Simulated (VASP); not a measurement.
# LaS (Fm-3m) in VASP: single point with r2SCAN

Aim: the single point of LaS with r2SCAN.

Program: VASP 6.6.1. These are calculated values, not measurements. Logs are shortened: lines on timing, memory, paths and dates and some standing lists are left out, and cuts for length are marked.

**1. The cell of the first run**

Symmetry: Fm-3m, No. 225, cubic system. The conventional cell has a = 5.883 Å, b = 5.883 Å, c = 5.883 Å, α = 90.00°, β = 90.00°, γ = 90.00°. La (site symmetry m-3m) has 6 S at 2.94 Å within 3.9 Å. Within 3.9 Å of S (site symmetry m-3m) lie 6 La at 2.94 Å.

**2. Single point, r2SCAN**

POSCAR reads:

```
LaS
1.0
    0.0000000000      2.9415976300      2.9415976300
    2.9415976300      0.0000000000      2.9415976300
    2.9415976300      2.9415976300      0.0000000000
La S
1 1
Direct
    0.0000000000      0.0000000000      0.0000000000
    0.5000000000      0.5000000000      0.5000000000
```

INCAR.step1 reads:

```
PREC     = Accurate       # precision mode
ENCUT    = 550            # plane-wave cutoff, eV
ISMEAR   = 0              # smearing method
SIGMA    = 0.1            # smearing width, eV
LREAL    = F              # projectors in reciprocal space
LASPH    = T              # aspherical terms in the spheres
NELM     = 200            # most SCF steps
NBANDS   = 16             # bands
GGA      = PE             # functional
ALGO     = Normal         # electronic algorithm
EDIFF    = 1E-5           # SCF threshold, eV
LWAVE    = T              # write WAVECAR
LCHARG   = F              # write CHGCAR
GGA_COMPAT= F            
LMAXMIX  = 6              # l up to which the mixer works
```

INCAR.step2 reads:

```
PREC     = Accurate       # precision mode
ENCUT    = 550            # plane-wave cutoff, eV
EDIFF    = 1E-6           # SCF threshold, eV
ISMEAR   = 0              # smearing method
SIGMA    = 0.1            # smearing width, eV
LREAL    = F              # projectors in reciprocal space
LASPH    = T              # aspherical terms in the spheres
NELM     = 200            # most SCF steps
ALGO     = Normal         # electronic algorithm
ISIF     = 2              # what is computed and relaxed
LWAVE    = F              # write WAVECAR
LCHARG   = T              # write CHGCAR
METAGGA  = R2SCAN         # meta-GGA
LMIXTAU  = T            
LELF     = T              # ELF
LVHAR    = T            
NBANDS   = 16             # bands
ISTART   = 1            
GGA_COMPAT= F            
LMAXMIX  = 6              # l up to which the mixer works
```

KPOINTS reads:

```
regular mesh
0
Gamma
  6 6 6
```

Potentials or basis: VASP PAW PBE potentials, release 64 (La, S).

On the command line:

```sh
> cat potpaw_PBE.64/La/POTCAR potpaw_PBE.64/S/POTCAR > POTCAR
> cp INCAR.step1 INCAR
> mpirun -np 1 vasp_std > vasp.out
> cp INCAR.step2 INCAR
> mpirun -np 1 vasp_std > vasp.out
```

OUTCAR:

```text
PREC = Accurate
   ENCUT = 550
   EDIFF = 1E-6
   ISMEAR = 0
   LREAL = F
   LASPH = T
   NELM = 200
   ISIF = 2
   METAGGA = R2SCAN
   ISTART = 1

 ion  position               nearest neighbor table
   1  0.000  0.000  0.000-   2 2.94   2 2.94   2 2.94   2 2.94   2 2.94   2 2.94
   2  0.500  0.500  0.500-   1 2.94   1 2.94   1 2.94   1 2.94   1 2.94   1 2.94

  LATTYP: Found a face centered cubic cell.
 ALAT       =     5.8831952600

  Lattice vectors:

 A1 = (   0.0000000000,   2.9415976300,   2.9415976300)
 A2 = (   2.9415976300,   0.0000000000,   2.9415976300)
 A3 = (   2.9415976300,   2.9415976300,   0.0000000000)

Analysis of symmetry for initial positions (statically):
=====================================================================
 Subroutine PRICEL returns:
 Original cell was already a primitive cell.

 Routine SETGRP: Setting up the symmetry group for a
 face centered cubic supercell.

 Subroutine GETGRP returns: Found 48 space group operations
 (whereof 48 operations were pure point group operations)
 out of a pool of 48 trial point group operations.

The static configuration has the point symmetry O_h .

Analysis of symmetry for dynamics (positions and initial velocities):
=====================================================================
 Subroutine PRICEL returns:
 Original cell was already a primitive cell.

 Routine SETGRP: Setting up the symmetry group for a
 face centered cubic supercell.

 Subroutine GETGRP returns: Found 48 space group operations
 (whereof 48 operations were pure point group operations)
 out of a pool of 48 trial point group operations.

The dynamic configuration has the point symmetry O_h .

 Subroutine INISYM returns: Found 48 space group operations
 (whereof 48 operations are pure point group operations),
 and found     1 'primitive' translations

----------------------------------------------------------------------------------------

                                     Primitive cell

  volume of cell :      50.9073

  direct lattice vectors                    reciprocal lattice vectors
     0.000000000  2.941597630  2.941597630    -0.169975660  0.169975660  0.169975660
     2.941597630  0.000000000  2.941597630     0.169975660 -0.169975660  0.169975660
[... 70 lines left out ...]
   ISPIN  =      1    spin polarized calculation?
   LNONCOLLINEAR =      F non collinear calculations
   LSORBIT =      F    spin-orbit coupling
   LASPH  =      T    aspherical Exc in radial PAW
   ENCUT  =  550.0 eV  40.42 Ry    6.36 a.u.   7.95  7.95  7.95*2*pi/ulx,y,z
   NELM   =    200;   NELMIN=  2; NELMDL=  0     # of ELM steps
   EDIFF  = 0.1E-05   stopping-criterion for ELM
   LREAL  =      F    real-space projection
   EDIFFG = 0.1E-04   stopping-criterion for IOM
   NSW    =      0    number of steps for IOM
   IBRION =     -1    ionic relax: 0-MD 1-quasi-New 2-CG
   NFREE  =      0    steps in history (QN), initial steepest desc. (CG)
   ISIF   =      2    stress and relaxation
   ISYM   =      2    0-nonsym 1-usesym 2-fastsym
   POTIM  = 0.5000    time-step for ionic-motion
   TEBEG  =    0.0;   TEEND  =   0.0 temperature during run
   PSTRESS=    0.0 pullay stress
   NELECT =      17.0000    total number of electrons
   NUPDOWN=      -1.0000    fix difference up-down
   EMIN   =  10.00;   EMAX   =-10.00  energy-range for DOS
   EFERMI =   0.00;   METHOD = LEGACY
   ISMEAR =     0;   SIGMA  =   0.10  broadening in eV -4-tet -1-fermi 0-gaus
   EFERMI_NEDOS =   21; number of points for ismear=-14 and -15
   IALGO  =     38    algorithm
   IMIX   =      4    mixing-type and parameters
     AMIX     =   0.40;   BMIX     =  1.00
     AMIX_MAG =   1.60;   BMIX_MAG =  1.00
  volume/ion in A,a.u.               =      25.45       171.77
  Fermi-wavevector in a.u.,A,eV,Ry     =   1.135790  2.146331 17.551759  1.290018
  Thomas-Fermi vector in A             =   2.272494
   LORBIT       =      0    0 simple, 1 ext, 2 COOP (PROOUT), +10 PAW based schemes
   METAGGA = R2SCAN    functional components
   LHFCALC =     F    Hartree Fock is set to
   AEXX    =    0.0000 exact exchange contribution
   IVDW    =     0    specifies the selected vdW correction
   LEPSILON=     F    determine dielectric tensor
   LRPA    =     F    only Hartree local field effects (RPA)
 non-spin polarized calculation
 Gauss-broadening in eV      SIGMA  =   0.10
  energy-cutoff  :      550.00
  volume of cell :       50.91
 maximum number of plane-waves:      1524
   NGX = 15   NGY = 15   NGZ = 15

 number of electron      16.9999999 magnetization

 Free energy of the ion-electron system (eV)
  ---------------------------------------------------
  ext. energy  EPLUGINS =         0.00000000
  ---------------------------------------------------
  free energy    TOTEN  =       -42.66173744 eV

  energy without entropy =      -42.65579577  energy(sigma->0) =      -42.65876661

 E-fermi :   9.1460     XC(G=0): -10.5219

 val. band max:        8.6743133141   @ k =   0.5000   0.3333   0.1667
 cond. band min:       9.1598276137   @ k =   0.1667   0.0000   0.0000
 fundamental gap:      0.4855142997
 Fermi energy:         9.1460463920

 k-point     1 :       0.0000    0.0000    0.0000
  band No.  band energies     occupation
      1     -25.4762      2.00000
      2      -8.5662      2.00000
      3      -8.5662      2.00000
      4      -8.5662      2.00000
      5      -5.7583      2.00000
      6       5.3120      2.00000
[... 281 lines left out ...]
      3      -9.0004      2.00000
      4      -8.9289      2.00000
      5      -5.2397      2.00000
      6       4.1794      2.00000
[... 8 lines left out ...]
     15      11.1485      0.00000
     16      11.5557      0.00000

------------------------ aborting loop because EDIFF is reached ----------------------------------------

  FORCE on cell =-STRESS in cart. coord.  units (eV):
  Direction    XX          YY          ZZ          XY          YZ          ZX
  --------------------------------------------------------------------------------------
  -------------------------------------------------------------------------------------
  Total       -0.0279942     -0.0279942     -0.0279942      0.0000000      0.0000000     -0.0000000
  in kB       -0.8810462     -0.8810462     -0.8810462      0.0000000      0.0000000     -0.0000000
  external PRESSURE =      -0.8810462 kB  Pullay stress =       0.0000000 kB

 VOLUME and BASIS-vectors are now :
 -----------------------------------------------------------------------------
  energy-cutoff  :      550.00
  volume of cell :       50.91
      direct lattice vectors                 reciprocal lattice vectors
     0.000000000  2.941597630  2.941597630    -0.169975660  0.169975660  0.169975660
     2.941597630  0.000000000  2.941597630     0.169975660 -0.169975660  0.169975660
     2.941597630  2.941597630  0.000000000     0.169975660  0.169975660 -0.169975660

 POSITION                                       TOTAL-FORCE (eV/Angst)
 -----------------------------------------------------------------------------------
      0.00000      0.00000      0.00000        -0.000000     -0.000000     -0.000000
      2.94160      2.94160      2.94160         0.000000      0.000000      0.000000
 -----------------------------------------------------------------------------------
    total drift:                                0.000000      0.000000     -0.000000

  FREE ENERGIE OF THE ION-ELECTRON SYSTEM (eV)
  ---------------------------------------------------
  free  energy   TOTEN  =       -42.6617374445 eV

  energy  without entropy=      -42.6557957740  energy(sigma->0) =      -42.65876661
```

Run time: 45 s. Hardware: 1 thread of Intel Xeon 8481C, shared host; peak memory 0.2 GiB.

What came out:

| Item | Value |
| --- | --- |
| Free energy | -42.6617 eV |
| Pressure | -0.1 GPa |
| Band gap on the k mesh | zero (an odd number of electrons rules out a gap without spin polarisation) |

Levels at points of the mesh, in eV from the Fermi level:
```csv
k point,band 4,band 5,band 6,band 7,band 8,band 9,band 10,band 11,band 12,band 13
"(0.00, 0.00, 0.00)",-17.71,-14.90,-3.83,-3.83,-3.83,0.04,0.04,0.04,1.05,1.05
"(0.50, 0.00, 0.00)",-17.76,-13.40,-6.27,-5.30,-5.30,1.11,1.53,1.53,1.89,1.89
"(0.50, 0.50, 0.00)",-17.97,-14.80,-4.30,-3.90,-3.90,-2.03,1.73,1.74,1.86,1.86
```

Caveat: the PAW data sets were made with another functional, which shifts forces and pressure a little; spin-orbit coupling is left out, which moves the levels of the heavy elements; an odd number of electrons without spin polarisation forces a metal; a magnetic or distorted state may lie lower.

The gap in the log of VASP goes by the Fermi energy; the results here count the filled bands.